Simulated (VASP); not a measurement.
# CuSnF6 (R-3) in VASP: single point with r2SCAN+U

Aim: the single point of CuSnF6 with r2SCAN+U.

Program: VASP 6.6.1. These are calculated values, not measurements. Logs are shortened: lines on timing, memory, paths and dates and some standing lists are left out, and cuts for length are marked.

### Step 1. The cell of the first run

It takes space group R-3 (No. 148, trigonal). The conventional cell has a = 5.082 Å, b = 5.082 Å, c = 13.691 Å, α = 90.00°, β = 90.00°, γ = 120.00°. F (site symmetry 1) has 1 Sn at 1.95 Å and 1 Cu at 2.31 Å and 7 F at 2.53 to 2.77 Å within 2.8 Å. Within 3.1 Å of Cu (site symmetry -3) lie 6 F at 2.31 Å. Within 2.6 Å of Sn (site symmetry -3) lie 6 F at 1.95 Å.

### Step 2. Single point, r2SCAN+U

POSCAR

```
CuSnF6
1.0
    2.5410948600      1.4670984000      4.5637370300
   -2.5410948600      1.4670984000      4.5637370300
    0.0000000000     -2.9342067000      4.5637370300
F Cu Sn
6 1 1
Direct
    0.4210000000      0.8090000000      0.0190000000
    0.0190000000      0.4210000000      0.8090000000
    0.8090000000      0.0190000000      0.4210000000
    0.5790000000      0.1910000000      0.9810000000
    0.9810000000      0.5790000000      0.1910000000
    0.1910000000      0.9810000000      0.5790000000
    0.5000000000      0.5000000000      0.5000000000
    0.0000000000      0.0000000000      0.0000000000
```

INCAR.step1

```
SYSTEM = CuSnF6
  PREC = Accurate
  ENCUT = 520
  ISMEAR = -1
  SIGMA = 0.0638
  LREAL = .False.
  LASPH = .True.
  NELM = 150
  LMAXMIX = 4
  LDAU = .True.
  LDAUTYPE = 2
  LDAUL = -1 2 -1
  LDAUU = 0 3.65 0
  LDAUJ = 0 0 0
  NBANDS = 44
  GGA = PE
  ALGO = Normal
  EDIFF = 1E-4
  LWAVE = .True.
  LCHARG = .False.
```

INCAR.step2

```
SYSTEM = CuSnF6
  PREC = Accurate
  ENCUT = 520
  EDIFF = 1E-6
  ISMEAR = -1
  SIGMA = 0.0638
  LREAL = .False.
  LASPH = .True.
  NELM = 150
  ALGO = Normal
  ISIF = 2
  LWAVE = .False.
  LCHARG = .False.
  LMAXMIX = 4
  LDAU = .True.
  LDAUTYPE = 2
  LDAUL = -1 2 -1
  LDAUU = 0 3.65 0
  LDAUJ = 0 0 0
  LDAUPRINT = 1
  METAGGA = R2SCAN
  LMIXTAU = .True.
  NBANDS = 44
  ISTART = 1
```

KPOINTS

```
regular mesh
0
Gamma
  4 4 4
  0 0 0
```

Potentials or basis: VASP PAW PBE potentials, release 64 (F, Cu, Sn_d).

The run is started by

```
$ cat potpaw_PBE.64/F/POTCAR potpaw_PBE.64/Cu/POTCAR potpaw_PBE.64/Sn_d/POTCAR > POTCAR
$ cp INCAR.step1 INCAR
$ mpirun -np 1 vasp_std > vasp.out
$ cp INCAR.step2 INCAR
$ mpirun -np 1 vasp_std > vasp.out
```

OUTCAR:

```text
SYSTEM = CuSnF6
   PREC = Accurate
   ENCUT = 520
   EDIFF = 1E-6
   ISMEAR = -1
   LREAL = .False.
   LASPH = .True.
   NELM = 150
   ISIF = 2
   METAGGA = R2SCAN
   ISTART = 1

 ion  position               nearest neighbor table
   1  0.421  0.809  0.019-   8 1.95   7 2.31
   2  0.019  0.421  0.809-   8 1.95   7 2.31
   3  0.809  0.019  0.421-   8 1.95   7 2.31
   4  0.579  0.191  0.981-   8 1.95   7 2.31
   5  0.981  0.579  0.191-   8 1.95   7 2.31
   6  0.191  0.981  0.579-   8 1.95   7 2.31
   7  0.500  0.500  0.500-   2 2.31   5 2.31   3 2.31   6 2.31   1 2.31   4 2.31
   8  0.000  0.000  0.000-   2 1.95   5 1.95   4 1.95   1 1.95   3 1.95   6 1.95

  LATTYP: Found a trigonal (rhomboedric) cell.
 ALAT       =     5.4256093189
 COS(alpha) =     0.5612928482

  Lattice vectors:

 A1 = (   2.5410948600,   1.4670984000,   4.5637370300)
 A2 = (  -2.5410948600,   1.4670984000,   4.5637370300)
 A3 = (   0.0000000000,  -2.9342067000,   4.5637370300)

Analysis of symmetry for initial positions (statically):
=====================================================================
 Subroutine PRICEL returns:
 Original cell was already a primitive cell.

 Routine SETGRP: Setting up the symmetry group for a
 trigonal (rhombohedral) supercell.

 Subroutine GETGRP returns: Found  6 space group operations
 (whereof  6 operations were pure point group operations)
 out of a pool of 12 trial point group operations.

The static configuration has the point symmetry S_6 .

Analysis of symmetry for dynamics (positions and initial velocities):
=====================================================================
 Subroutine PRICEL returns:
 Original cell was already a primitive cell.

 Routine SETGRP: Setting up the symmetry group for a
 trigonal (rhombohedral) supercell.

 Subroutine GETGRP returns: Found  6 space group operations
 (whereof  6 operations were pure point group operations)
 out of a pool of 12 trial point group operations.

The dynamic configuration has the point symmetry S_6 .

 Subroutine INISYM returns: Found  6 space group operations
 (whereof  6 operations are pure point group operations),
 and found     1 'primitive' translations

----------------------------------------------------------------------------------------

                                     Primitive cell

  volume of cell :     102.0829

  direct lattice vectors                    reciprocal lattice vectors
     2.541094860  1.467098400  4.563737030     0.196765578  0.113602668  0.073039640
    -2.541094860  1.467098400  4.563737030    -0.196765578  0.113602668  0.073039640
     0.000000000 -2.934206700  4.563737030     0.000000000 -0.227205335  0.073039393

  length of vectors
     5.425609319  5.425609319  5.425611914     0.238656757  0.238656757  0.238656693

  position of ions in fractional coordinates (direct lattice)
     0.421000000  0.809000000  0.019000000
     0.019000000  0.421000000  0.809000000
     0.809000000  0.019000000  0.421000000
     0.579000000  0.191000000  0.981000000
     0.981000000  0.579000000  0.191000000
     0.191000000  0.981000000  0.579000000
     0.500000000  0.500000000  0.500000000
     0.000000000  0.000000000  0.000000000

  ion indices of the primitive-cell ions
   primitive index   ion index
                 1           1
                 2           2
                 3           3
                 4           4
                 5           5
                 6           6
                 7           7
                 8           8

----------------------------------------------------------------------------------------

[... 52 lines left out ...]
   ISPIN  =      1    spin polarized calculation?
   LNONCOLLINEAR =      F non collinear calculations
   LSORBIT =      F    spin-orbit coupling
   LASPH  =      T    aspherical Exc in radial PAW
   ENCUT  =  520.0 eV  38.22 Ry    6.18 a.u.  10.09 10.09 10.09*2*pi/ulx,y,z
   NELM   =    150;   NELMIN=  2; NELMDL=  0     # of ELM steps
   EDIFF  = 0.1E-05   stopping-criterion for ELM
   LREAL  =      F    real-space projection
   EDIFFG = 0.1E-04   stopping-criterion for IOM
   NSW    =      0    number of steps for IOM
   IBRION =     -1    ionic relax: 0-MD 1-quasi-New 2-CG
   NFREE  =      0    steps in history (QN), initial steepest desc. (CG)
   ISIF   =      2    stress and relaxation
   ISYM   =      2    0-nonsym 1-usesym 2-fastsym
   POTIM  = 0.5000    time-step for ionic-motion
   TEBEG  =    0.0;   TEEND  =   0.0 temperature during run
   PSTRESS=    0.0 pullay stress
   NELECT =      67.0000    total number of electrons
   NUPDOWN=      -1.0000    fix difference up-down
   EMIN   =  10.00;   EMAX   =-10.00  energy-range for DOS
   EFERMI =   0.00;   METHOD = LEGACY
   ISMEAR =    -1;   SIGMA  =   0.06  broadening in eV -4-tet -1-fermi 0-gaus
   EFERMI_NEDOS =   21; number of points for ismear=-14 and -15
   IALGO  =     38    algorithm
   IMIX   =      4    mixing-type and parameters
     AMIX     =   0.40;   BMIX     =  1.00
     AMIX_MAG =   1.60;   BMIX_MAG =  1.00
  volume/ion in A,a.u.               =      12.76        86.11
  Fermi-wavevector in a.u.,A,eV,Ry     =   1.422707  2.688526 27.539484  2.024095
  Thomas-Fermi vector in A             =   2.543382
   LORBIT       =      0    0 simple, 1 ext, 2 COOP (PROOUT), +10 PAW based schemes
 LDA+U is selected, type is set to LDAUTYPE =  2
   angular momentum for each species LDAUL =    -1    2   -1
   U (eV)           for each species LDAUU =   0.0  3.6  0.0
   J (eV)           for each species LDAUJ =   0.0  0.0  0.0
   METAGGA = R2SCAN    functional components
   LHFCALC =     F    Hartree Fock is set to
   AEXX    =    0.0000 exact exchange contribution
   IVDW    =     0    specifies the selected vdW correction
   LEPSILON=     F    determine dielectric tensor
   LRPA    =     F    only Hartree local field effects (RPA)
 non-spin polarized calculation
  energy-cutoff  :      520.00
  volume of cell :      102.08
 maximum number of plane-waves:      2771
   NGX = 21   NGY = 21   NGZ = 21

atom =   7  type =  2  l = 2

 onsite density matrix

spin component  1

  0.9189 -0.0659 -0.0000  0.0094 -0.0000
 -0.0659  0.8905 -0.0000  0.0000  0.0094
 -0.0000 -0.0000  0.9717 -0.0000 -0.0000
  0.0094  0.0000 -0.0000  0.8905  0.0659
 -0.0000  0.0094 -0.0000  0.0659  0.9189

spin component  2

  0.9189 -0.0659 -0.0000  0.0094 -0.0000
 -0.0659  0.8905 -0.0000  0.0000  0.0094
 -0.0000 -0.0000  0.9717 -0.0000 -0.0000
  0.0094  0.0000 -0.0000  0.8905  0.0659
 -0.0000  0.0094 -0.0000  0.0659  0.9189

 occupancies and eigenvectors

  o =  0.8366  v = -0.4257 -0.6018 -0.0000 -0.4922  0.4630  0.0000  0.0000  0.0000  0.0000  0.0000      0.0000  0.0000  0.0000  0.0000  0.0000  0.0000  0.0000  0.0000  0.0000  0.0000
  o =  0.8366  v =  0.0000  0.0000  0.0000  0.0000  0.0000 -0.4257 -0.6018 -0.0000 -0.4922  0.4630      0.0000  0.0000  0.0000  0.0000  0.0000  0.0000  0.0000  0.0000  0.0000  0.0000
  o =  0.8366  v =  0.4630  0.4922  0.0000 -0.6018  0.4257  0.0000  0.0000  0.0000  0.0000  0.0000      0.0000  0.0000  0.0000  0.0000  0.0000  0.0000  0.0000  0.0000  0.0000  0.0000
  o =  0.8366  v =  0.0000  0.0000  0.0000  0.0000  0.0000  0.4630  0.4922  0.0000 -0.6018  0.4257      0.0000  0.0000  0.0000  0.0000  0.0000  0.0000  0.0000  0.0000  0.0000  0.0000
  o =  0.9717  v =  0.0000  0.0000  0.0000  0.0000  0.0000 -0.0002  0.0002  1.0000  0.0000  0.0001      0.0000  0.0000  0.0000  0.0000  0.0000  0.0000  0.0000  0.0000  0.0000  0.0000
  o =  0.9717  v = -0.0002  0.0002  1.0000  0.0000  0.0001  0.0000  0.0000  0.0000  0.0000  0.0000      0.0000  0.0000  0.0000  0.0000  0.0000  0.0000  0.0000  0.0000  0.0000  0.0000
  o =  0.9727  v =  0.5970 -0.4212  0.0001  0.4671  0.4980  0.0000  0.0000  0.0000  0.0000  0.0000      0.0000  0.0000  0.0000  0.0000  0.0000  0.0000  0.0000  0.0000  0.0000  0.0000
  o =  0.9727  v =  0.0000  0.0000  0.0000  0.0000  0.0000  0.5970 -0.4212  0.0001  0.4671  0.4980      0.0000  0.0000  0.0000  0.0000  0.0000  0.0000  0.0000  0.0000  0.0000  0.0000
  o =  0.9727  v =  0.0000  0.0000  0.0000  0.0000  0.0000 -0.4980  0.4671 -0.0002  0.4212  0.5970      0.0000  0.0000  0.0000  0.0000  0.0000  0.0000  0.0000  0.0000  0.0000  0.0000
  o =  0.9727  v = -0.4980  0.4671 -0.0002  0.4212  0.5970  0.0000  0.0000  0.0000  0.0000  0.0000      0.0000  0.0000  0.0000  0.0000  0.0000  0.0000  0.0000  0.0000  0.0000  0.0000

 number of electron      67.0000004 magnetization

 Free energy of the ion-electron system (eV)
  ---------------------------------------------------
  ext. energy  EPLUGINS =         0.00000000
  ---------------------------------------------------
  free energy    TOTEN  =       -68.99791740 eV

  energy without entropy =      -68.86272348  energy(sigma->0) =      -68.93032044

 E-fermi :  -0.7135     XC(G=0): -10.4596

 val. band max:       -0.7254517737   @ k =   0.0000   0.0000   0.0000
 cond. band min:      -0.6966677683   @ k =   0.5000   0.5000   0.0000
 fundamental gap:      0.0287840054
 Fermi energy:        -0.7135333943

 k-point     1 :       0.0000    0.0000    0.0000
  band No.  band energies     occupation
      1     -23.3909      2.00000
      2     -23.3450      2.00000
      3     -23.3450      2.00000
      4     -22.5448      2.00000
      5     -22.3994      2.00000
      6     -22.3994      2.00000
[... 647 lines left out ...]
     43      15.0870      0.00000
     44      15.8392      0.00000

------------------------ aborting loop because EDIFF is reached ----------------------------------------

  FORCE on cell =-STRESS in cart. coord.  units (eV):
  Direction    XX          YY          ZZ          XY          YZ          ZX
  --------------------------------------------------------------------------------------
  -------------------------------------------------------------------------------------
  Total       -1.2017588     -1.2017586      2.1000993      0.0000102     -0.0000015      0.0000000
  in kB      -18.8614438    -18.8614412     32.9607780      0.0001605     -0.0000238      0.0000000
  external PRESSURE =      -1.5873690 kB  Pullay stress =       0.0000000 kB

 VOLUME and BASIS-vectors are now :
 -----------------------------------------------------------------------------
  energy-cutoff  :      520.00
  volume of cell :      102.08
      direct lattice vectors                 reciprocal lattice vectors
     2.541094860  1.467098400  4.563737030     0.196765578  0.113602668  0.073039640
    -2.541094860  1.467098400  4.563737030    -0.196765578  0.113602668  0.073039640
     0.000000000 -2.934206700  4.563737030     0.000000000 -0.227205335  0.073039393

 POSITION                                       TOTAL-FORCE (eV/Angst)
 -----------------------------------------------------------------------------------
     -0.98594      1.74878      5.70011         1.149652     -1.078148      0.629206
     -1.02152     -1.72825      5.70011         0.358877      1.534701      0.629206
      2.00746     -0.02054      5.70011        -1.508529     -0.456554      0.629206
      0.98594     -1.74879      7.99110        -1.149652      1.078148     -0.629206
      1.02152      1.72824      7.99110        -0.358877     -1.534701     -0.629206
     -2.00746      0.02053      7.99110         1.508529      0.456554     -0.629206
      0.00000     -0.00000      6.84561        -0.000000      0.000000     -0.000000
      0.00000      0.00000      0.00000        -0.000000      0.000000     -0.000000
 -----------------------------------------------------------------------------------
    total drift:                                0.000000     -0.000000      0.000000

  FREE ENERGIE OF THE ION-ELECTRON SYSTEM (eV)
  ---------------------------------------------------
  free  energy   TOTEN  =       -68.9979174023 eV

  energy  without entropy=      -68.8627234773  energy(sigma->0) =      -68.93032044
```

Wall time 8.6 min (1 thread of AMD EPYC, shared host); peak memory 0.25 GiB.

What came out:

* Free energy: -68.9979 eV
* Pressure: -0.2 GPa
* Largest force: 1.697 eV/Å
* Band gap on the k mesh: zero (an odd number of electrons rules out a gap without spin polarisation)

Forces in eV/Å, atoms in the order of the input:
```
F    1.150 -1.078  0.629
F    0.359  1.535  0.629
F   -1.509 -0.457  0.629
F   -1.150  1.078 -0.629
F   -0.359 -1.535 -0.629
F    1.509  0.457 -0.629
Cu   0.000  0.000  0.000
Sn   0.000  0.000  0.000
```

Levels at points of the mesh, in eV from the Fermi level:
| k point | band 30 | band 31 | band 32 | band 33 | band 34 | band 35 | band 36 | band 37 | band 38 | band 39 |
| --- | --- | --- | --- | --- | --- | --- | --- | --- | --- | --- |
| (0.00, 0.00, 0.00) | -0.78 | -0.78 | -0.65 | -0.01 | -0.01 | 4.52 | 9.03 | 10.27 | 12.82 | 12.82 |
| (0.50, 0.00, 0.00) | -0.92 | -0.65 | -0.61 | -0.18 | -0.09 | 6.77 | 7.31 | 11.09 | 12.11 | 12.35 |
| (0.50, 0.50, 0.00) | -0.94 | -0.85 | -0.53 | -0.06 | 0.02 | 6.87 | 8.22 | 9.87 | 11.26 | 11.32 |
| (0.50, 0.50, 0.50) | -1.03 | -0.61 | -0.61 | -0.09 | -0.09 | 6.45 | 7.05 | 10.90 | 12.67 | 12.83 |

Eigenvalues of the final occupation matrices:
```csv
site,spin,trace,eigenvalues
site 7 d,1,4.59,0.84 0.84 0.97 0.97 0.97
site 7 d,2,4.59,0.84 0.84 0.97 0.97 0.97
```

Caveat: the k points lie up to 0.37 Å⁻¹ apart, too coarse for converged energies and pressures of a metal; the PAW data sets were made with another functional, which shifts forces and pressure a little; spin-orbit coupling is left out, which moves the levels of the heavy elements; an odd number of electrons without spin polarisation forces a metal; a magnetic or distorted state may lie lower; U without spin polarisation on a metal has little footing.
